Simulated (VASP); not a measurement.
# SnTe, energy along a vibration (SMASS = -2): which settings are enough?

SnTe, Fm-3m (no. 225), atoms displaced along the mode, 2 atoms in the cell. PBE, energy along a line of displacements; PAW potentials Te, Sn (PBE set). VASP 6.6.1.

Wanted: harmonic frequency within 1 %.

Space group without the displacement: Fm-3m (no. 225); Mode: optical mode at Gamma along [111].

POSCAR:
```
SnTe
1.0
    0.0000000000      3.1508500000      3.1508500000
    3.1508500000      0.0000000000      3.1508500000
    3.1508500000      3.1508500000      0.0000000000
Te Sn
1 1
Direct
    0.4964675429      0.4964675429      0.4964675429
    0.0037969971      0.0037969971      0.0037969971

    0.0055651212   0.0055651212   0.0055651212
   -0.0059818842  -0.0059818842  -0.0059818842
```

The series start from k mesh: 4 × 4 × 4; Cutoff (eV): 260; Step along the mode (Å): 0.02; Extrapolation between steps (IWAVPR): 11. Each series keeps the choices made before it, and each single choice may use up half of a tolerance.

## k mesh

| k mesh | Harmonic frequency (THz) | Time (s) |
|---|---|---|
| 2 × 2 × 2 | -6.157 | 20 |
| 3 × 3 × 3 | -1.588 | 24 |
| 4 × 4 × 4 | -3.074 | 33 |
| 5 × 5 × 5 | -0.6775 | 42 |
| 7 × 7 × 7 (reference) | 0.9919 | 87 |

Chosen: 7 × 7 × 7; the next looser run already misses, so convergence isn't shown beyond this value.

## Cutoff (eV)

| Cutoff (eV) | Harmonic frequency (THz) | Time (s) |
|---|---|---|
| 140 | 1.033 | 70 |
| 170 | 1.015 | 70 |
| 200 | 1.006 | 104 |
| 230 | 0.9943 | 104 |
| 260 | 0.9919 | 87 |
| 300 (reference) | 0.9852 | 172 |

Chosen: 300; the next looser run already misses, so convergence isn't shown beyond this value.

## Step along the mode (Å)

| Step along the mode (Å) | Harmonic frequency (THz) | Time (s) |
|---|---|---|
| 0.08 | 1.184 | 214 |
| 0.04 | 1.011 | 184 |
| 0.02 | 0.9852 | 172 |
| 0.01 (reference) | 0.9823 | 142 |

Chosen: 0.02, the loosest value from which every tighter one stays within half of the tolerance.

## Extrapolation between steps (IWAVPR)

| Extrapolation between steps (IWAVPR) | Harmonic frequency (THz) | Time (s) |
|---|---|---|
| 11 | 0.9852 | 172 |
| 12 | 0.9852 | 135 |
| 0 | 0.9852 | 217 |

Chosen: 11; no other choice that stays within half of the tolerance saves 30 % of the time.

## All choices together

| Input | Harmonic frequency (THz) | Time (s) |
|---|---|---|
| defaults on a coarse mesh (naive) | -1.564 | 3.1 |
| chosen settings | 0.9852 | 172 |
| reference settings throughout | 0.9823 | 142 |

The chosen settings stay within the tolerance of the reference run, but the reference itself isn't shown to be converged in: k mesh, Cutoff (eV).

## The input

INCAR:
```
SYSTEM = SnTe
GGA = PE
PREC = Accurate
ENCUT = 300
EDIFF = 1E-7
ALGO = Normal
LREAL = .FALSE.
LASPH = .TRUE.
ISMEAR = 0
SIGMA = 0.03
ISYM = 0
LWAVE = .FALSE.
LCHARG = .FALSE.
IBRION = 0
SMASS = -2
POTIM = 1
NSW = 9
NELMIN = 4
IWAVPR = 11
KPAR = 2
```

KPOINTS:
```
Automatic mesh
0
Gamma
  7 7 7
  0 0 0
```

Commands:
```
cat potpaw_PBE.64/Te/POTCAR potpaw_PBE.64/Sn/POTCAR > POTCAR
mpirun -np 2 vasp_std > vasp.out
```

The chosen input took VASP 6.6.1 172 s on 2 cores (AMD EPYC 7R43 (Zen 3)), a shared host.
